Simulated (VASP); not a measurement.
**EuZn2P2: structure and properties in VASP**

How well does PBEsol + U reproduce what experiment finds for EuZn2P2? The cell is relaxed first, and properties follow on it. The steps: relaxing cell and atoms (PBEsol + U), second relaxation, density, ELF and potential (PBEsol + U), bands along the symmetry lines (PBEsol + U), density of states (PBEsol + U), vibrations at Γ (PBEsol + U), independent-particle dielectric function (PBEsol + U), band structure (PBEsol + U + SOC) and relaxing the atoms (PBEsol + U), changed input. The start is a computed cell from the Materials Project.

Main program and level: VASP 6.6.1; PBEsol, DFT+U (Eu f 5 eV), spin-polarised from a ferromagnetic start (one magnetic atom a cell); plane waves and PAW (Eu, Zn, P), in the first sound run; inputs show where later runs differ.

**Measured values to reproduce.**

For EuZn2P2, trigonal anti-La2O3 (CaAl2Si2) type (Sn-flux-grown single crystal, 213 K), “Dipolar Magnetic Interactions and A-type Antiferromagnetic Order in the Zintl Phase Insulator EuZn2P2” (2022, arxiv:2203.12739) gives, by single-crystal X-ray diffraction: lattice constant a 4.08497 ± 0.00018 Å; lattice constant c 7.0019 ± 0.0004 Å.

For EuZn2P2, trigonal CaAl2Si2-type (oriented single crystal grown from Sn flux, 2 K), “Superexchange Interaction in Insulating EuZn2P2” (2023, arxiv:2307.11924) gives, by SQUID magnetisation isotherm: moment of Eu (saturated moment per Eu) 6.8 μB [field-saturated moment (14-24 kOe), not the zero-field ordered moment].

## (1) The structure

Before any relaxation, the start is as follows. It takes space group P-3m1 (No. 164, trigonal). The conventional cell has a = 4.064 Å, b = 4.064 Å, c = 6.911 Å, α = 90.00°, β = 90.00°, γ = 120.00°. Nearest to Eu lie 6 P at 3.00 Å. Zn has 4 P at 2.44 to 2.51 Å nearest. Nearest to P lie 4 Zn at 2.44 to 2.51 Å and 3 Eu at 3.00 Å. Farther neighbours are not listed.

Coordinates:

```xyz
5
Lattice="4.0642 0.0000 0.0000 -2.0321 3.5197 0.0000 0.0000 0.0000 6.9107" Properties=species:S:1:pos:R:3 pbc="T T T"
Eu    0.0000    0.0000    0.0000
Zn    2.0321    1.1732    2.5289
Zn    0.0000    2.3465    4.3818
P     2.0321    1.1732    5.0432
P     0.0000    2.3465    1.8675
```

## (2) Relaxing cell and atoms (PBEsol + U)

Properties are meant for the cell that this level of theory prefers, so cell and atoms are relaxed first (ISIF = 3) until forces and stress are small; EDIFFG sets the threshold. PBEsol restores the gradient expansion of exchange and is tuned for the cells of solids. A Hubbard U penalises fractional filling of the localised shell, which semilocal functionals favour.

INCAR

```
SYSTEM = EuZn2P2
PREC = Accurate
ENCUT = 450
EDIFF = 1E-06
NELM = 150
ISMEAR = 0
SIGMA = 0.05
LREAL = .FALSE.
ALGO = Normal
GGA = PS
NBANDS = 34
ISPIN = 2
MAGMOM = 7 0 0 0 0
LDAU = .TRUE.
LDAUTYPE = 2
LDAUL = 3 -1 -1
LDAUU = 5 0 0
LDAUJ = 0 0 0
LDAUPRINT = 1
LASPH = .TRUE.
LMAXMIX = 6
AMIX = 0.2
BMIX = 1E-04
AMIX_MAG = 0.8
BMIX_MAG = 1E-04
LORBIT = 11
LWAVE = .FALSE.
LCHARG = .FALSE.
KPAR = 4
IBRION = 2
NSW = 60
ISIF = 3
EDIFFG = -0.01
```

POSCAR

```
EuZn2P2
1.0
    4.0641881185      0.0000000000      0.0000000000
   -2.0320940593      3.5196901564      0.0000000000
    0.0000000000      0.0000000000      6.9107270400
Eu Zn P
1 2 2
Direct
    0.0000000000      0.0000000000      0.0000000000
    0.6666666700      0.3333333300      0.3659414300
    0.3333333300      0.6666666700      0.6340585700
    0.6666666700      0.3333333300      0.7297661800
    0.3333333300      0.6666666700      0.2702338200
```

KPOINTS

```
Automatic mesh
0
Gamma
6 6 4
0 0 0
```

PAW data sets: Eu, Zn and P (PBE family, release 64).

Command:

```sh
$ mpirun -np 4 vasp_std
```

Output:

```text
[banner, memory and clock lines left out]
running    4 mpi-ranks, on    1 nodes
 distrk:  each k-point on    1 cores,    4 groups
 distr:  one band on    1 cores,    1 groups

 POSCAR found type information on POSCAR EuZnP
 POSCAR found :  3 types and       5 ions
|                                                                             |
|               ----> ADVICE to this user running VASP <----                  |
|                                                                             |
|     You enforced a specific xc type in the INCAR file but a different       |
|     [... a line on the potential file left out ...]
|     I HOPE YOU KNOW WHAT YOU ARE DOING!                                     |
|                                                                             |

 LDA part: xc-table for (Slater+PW92), standard interpolation
 POSCAR, INCAR and KPOINTS ok, starting setup
 FFT: planning ... GRIDC
 FFT: planning ... GRID_SOFT
 FFT: planning ... GRID
 WAVECAR not read
 entering main loop
       N       E                     dE             d eps       ncg     rms          rms(c)
DAV:   1     0.312013576643E+03    0.31201E+03   -0.19912E+04  4394   0.485E+03
DAV:   2     0.346127253920E+02   -0.27740E+03   -0.24753E+03  3998   0.429E+02
DAV:   3    -0.202615495171E+02   -0.54874E+02   -0.53614E+02  4322   0.168E+02
DAV:   4    -0.252488151879E+02   -0.49873E+01   -0.49558E+01  5802   0.442E+01
DAV:   5    -0.256358152211E+02   -0.38700E+00   -0.38633E+00  6414   0.118E+01    0.358E+01
DAV:   6    -0.293621307743E+02   -0.37263E+01   -0.46354E+00  5744   0.424E+01    0.203E+01
DAV:   7    -0.293585876653E+02    0.35431E-02   -0.27126E+00  5382   0.261E+01    0.136E+01
DAV:   8    -0.293617959573E+02   -0.32083E-02   -0.93995E-01  5368   0.126E+01    0.817E+00
DAV:   9    -0.293570586842E+02    0.47373E-02   -0.11871E-01  5832   0.345E+00    0.440E+00
DAV:  10    -0.293553737392E+02    0.16849E-02   -0.23243E-02  5576   0.167E+00    0.245E+00
DAV:  11    -0.293498992775E+02    0.54745E-02   -0.16866E-02  5288   0.158E+00    0.107E+00
DAV:  12    -0.293493997000E+02    0.49958E-03   -0.45657E-03  5488   0.425E-01    0.793E-01
DAV:  13    -0.293494541874E+02   -0.54487E-04   -0.19490E-03  4912   0.308E-01    0.287E-01
DAV:  14    -0.293494505391E+02    0.36484E-05   -0.35818E-04  5552   0.154E-01    0.105E-01
DAV:  15    -0.293494147085E+02    0.35831E-04   -0.18265E-04  5136   0.119E-01    0.734E-02
DAV:  16    -0.293494154841E+02   -0.77565E-06   -0.59554E-05  5264   0.506E-02    0.406E-02
DAV:  17    -0.293494167528E+02   -0.12687E-05   -0.14012E-05  4776   0.254E-02    0.291E-02
DAV:  18    -0.293494170584E+02   -0.30559E-06   -0.27181E-06  2960   0.136E-02
   1 F= -.29349417E+02 E0= -.29349171E+02  d E =-.293494E+02  mag=     7.0000
 curvature:   0.00 expect dE= 0.000E+00 dE for cont linesearch  0.000E+00
 trial: gam= 0.00000 g(F)=  0.236E-03 g(S)=  0.329E-01 ort = 0.000E+00 (trialstep = 0.100E+01)
 search vector abs. value=  0.331E-01
 bond charge predicted
       N       E                     dE             d eps       ncg     rms          rms(c)
DAV:   1    -0.305469311770E+02   -0.11975E+01   -0.10330E+01  5042   0.477E+01    0.508E+01
DAV:   2    -0.297028194091E+02    0.84411E+00   -0.99853E+00  4690   0.615E+01    0.325E+01
DAV:   3    -0.295535699229E+02    0.14925E+00   -0.82882E-01  5668   0.285E+01    0.164E+01
DAV:   4    -0.294148477006E+02    0.13872E+00   -0.41357E-01  5304   0.205E+01    0.511E+00
DAV:   5    -0.293774349323E+02    0.37413E-01   -0.20196E-01  5836   0.823E+00    0.167E+00
DAV:   6    -0.293713905861E+02    0.60443E-02   -0.40746E-02  6056   0.123E+00    0.233E+00
DAV:   7    -0.293701040934E+02    0.12865E-02   -0.47611E-03  5996   0.555E-01    0.302E+00
DAV:   8    -0.293693490172E+02    0.75508E-03   -0.35408E-04  5804   0.109E-01    0.295E+00
DAV:   9    -0.293642972992E+02    0.50517E-02   -0.18088E-03  5366   0.335E-01    0.229E+00
DAV:  10    -0.293614318017E+02    0.28655E-02   -0.49519E-03  6198   0.662E-01    0.148E+00
DAV:  11    -0.293610545477E+02    0.37725E-03   -0.13634E-03  5826   0.753E-01    0.694E-01
DAV:  12    -0.293609246415E+02    0.12991E-03   -0.20681E-03  5160   0.106E+00    0.139E-01
DAV:  13    -0.293609981584E+02   -0.73517E-04   -0.67816E-04  4578   0.109E-01    0.163E-01
DAV:  14    -0.293609670306E+02    0.31128E-04   -0.13837E-04  5562   0.211E-01    0.113E-01
DAV:  15    -0.293609641033E+02    0.29274E-05   -0.20812E-05  5312   0.472E-02    0.743E-02
DAV:  16    -0.293609612194E+02    0.28839E-05   -0.60566E-06  4194   0.480E-02    0.464E-02
DAV:  17    -0.293609614575E+02   -0.23806E-06   -0.28498E-06  3280   0.193E-02
   2 F= -.29360961E+02 E0= -.29360657E+02  d E =-.115444E-01  mag=     6.9999
[... from here on, the cycles between the ionic steps are left out ...]
   3 F= -.29362159E+02 E0= -.29361884E+02  d E =-.127423E-01  mag=     7.0000
   4 F= -.29362155E+02 E0= -.29361878E+02  d E =-.127383E-01  mag=     7.0000
   5 F= -.29362753E+02 E0= -.29362462E+02  d E =-.598081E-03  mag=     7.0000
   6 F= -.29363080E+02 E0= -.29362770E+02  d E =-.925084E-03  mag=     7.0000
   7 F= -.29363193E+02 E0= -.29362896E+02  d E =-.112402E-03  mag=     7.0000
   8 F= -.29363196E+02 E0= -.29362905E+02  d E =-.115542E-03  mag=     7.0000
   9 F= -.29363198E+02 E0= -.29362905E+02  d E =-.117167E-03  mag=     7.0000
  10 F= -.29363196E+02 E0= -.29362901E+02  d E =-.115946E-03  mag=     7.0000
  11 F= -.29363198E+02 E0= -.29362904E+02  d E =-.117319E-03  mag=     7.0000
  12 F= -.29363198E+02 E0= -.29362905E+02  d E =-.117702E-03  mag=     7.0000
 curvature:  -0.04 expect dE=-0.133E-05 dE for cont linesearch -0.245E-06
 ZBRENT: accuracy reached
 trial: gam=-0.02033 g(F)=  0.188E-04 g(S)=  0.142E-04 ort = 0.330E-04 (trialstep = 0.130E+01)
 search vector abs. value=  0.317E-04
 bond charge predicted
       N       E                     dE             d eps       ncg     rms          rms(c)
DAV:   1    -0.293635869813E+02   -0.38834E-03   -0.99051E-03  5182   0.174E+00    0.574E-01
DAV:   2    -0.293633062977E+02    0.28068E-03   -0.17182E-03  5060   0.801E-01    0.184E-01
DAV:   3    -0.293632580075E+02    0.48290E-04   -0.18105E-04  5524   0.243E-01    0.135E-01
DAV:   4    -0.293632423664E+02    0.15641E-04   -0.33065E-05  5816   0.772E-02    0.404E-02
DAV:   5    -0.293632309946E+02    0.11372E-04   -0.11915E-05  5214   0.524E-02    0.601E-02
DAV:   6    -0.293632260476E+02    0.49470E-05   -0.48823E-06  4282   0.386E-02    0.446E-02
DAV:   7    -0.293632225396E+02    0.35080E-05   -0.39770E-06  3766   0.436E-02    0.292E-02
DAV:   8    -0.293632229404E+02   -0.40087E-06   -0.35662E-06  3098   0.213E-02
  13 F= -.29363223E+02 E0= -.29362934E+02  d E =-.247981E-04  mag=     7.0000
 trial-energy change:   -0.000025  1 .order   -0.000023   -0.000042   -0.000003
 step:   1.4152(harm=  1.4152)  dis= 0.00079  next Energy=   -29.363221 (dE=-0.228E-04)
 reached required accuracy - stopping structural energy minimisation
```

The job ended after 2.9 min (4 MPI ranks of Intel Xeon 6975P-C (Granite Rapids), shared host; peak memory 1.2 GiB; 11 min of CPU time).

The logs omit lines about the potential files and the build; timing stands in the text.

[end of part 1 of 10]

[Lines on the potential files, build, host, timing and source positions are cut from VASP's logs without a mark.]

[Logs are printed without paths, hosts, clocks, repeated set-up lines and the standing remarks that a program may print on its own settings, such as how far it seeks lower states.]

[Hosts, paths, dates, database ids (printed as entryN), source tags and the programs' standing remarks are cut or masked in the printed files.]

[A measured line is paired with the nearest computed mode of its activity, which favours agreement.]

[In band tables of VASP the shares of atoms and orbitals are scaled to a sum of 1 inside the atoms' spheres.]
